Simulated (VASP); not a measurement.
A run of VASP 6.6.1 is set up as follows.

Contents of INCAR:

```
SYSTEM = Zr2Zn
PREC = Accurate
ENCUT = 520
EDIFF = 1E-6
ISMEAR = -1
SIGMA = 0.05
LREAL = .FALSE.
LASPH = .TRUE.
NELM = 60
ALGO = Normal
ISIF = 2
LWAVE = .FALSE.
LCHARG = .FALSE.
GGA = PS
NBANDS = 25
```

Contents of KPOINTS:

```
Automatic mesh
0
G
  15 15 15
  0 0 0
```

Contents of POSCAR:

```
Zr2Zn
1.0
   -1.5569778738      1.5569778738      5.3707778769
    1.5569778738     -1.5569778738      5.3707778769
    1.5569778738      1.5569778738     -5.3707778769
Zr Zn
2 1
Direct
    0.6561378700      0.6561378700      0.0000000000
    0.3438621300      0.3438621300      0.0000000000
    0.0000000000      0.0000000000      0.0000000000
```

Potentials or basis: VASP PAW PBE potentials, release 64 (Zr_sv, Zn).

Run with:

```console
$ cat potpaw_PBE.64/Zr_sv/POTCAR potpaw_PBE.64/Zn/POTCAR > POTCAR
$ mpirun -np 1 vasp_std > vasp.out
```

Predict the largest force.

0.213 eV/Å.

What does it give for the pressure?

17.3 GPa.

Predict the band gap on the k mesh.

zero (bands 18 and 19 overlap by 1.03 eV).

Forces on the atoms (eV/Å):
```
Zr   0.000  0.000 -0.213
Zr   0.000  0.000  0.213
Zn   0.000  0.000  0.000
```

Caveat: the cell stands under pressure; the PAW data sets were made with another functional, which shifts forces and pressure a little.

Timing: the PBEsol single point behind this (3 atoms in its input) needed 10 min on one MPI rank of AMD EPYC 9R45 (Zen 5). The host was shared with other jobs, which can slow a run.
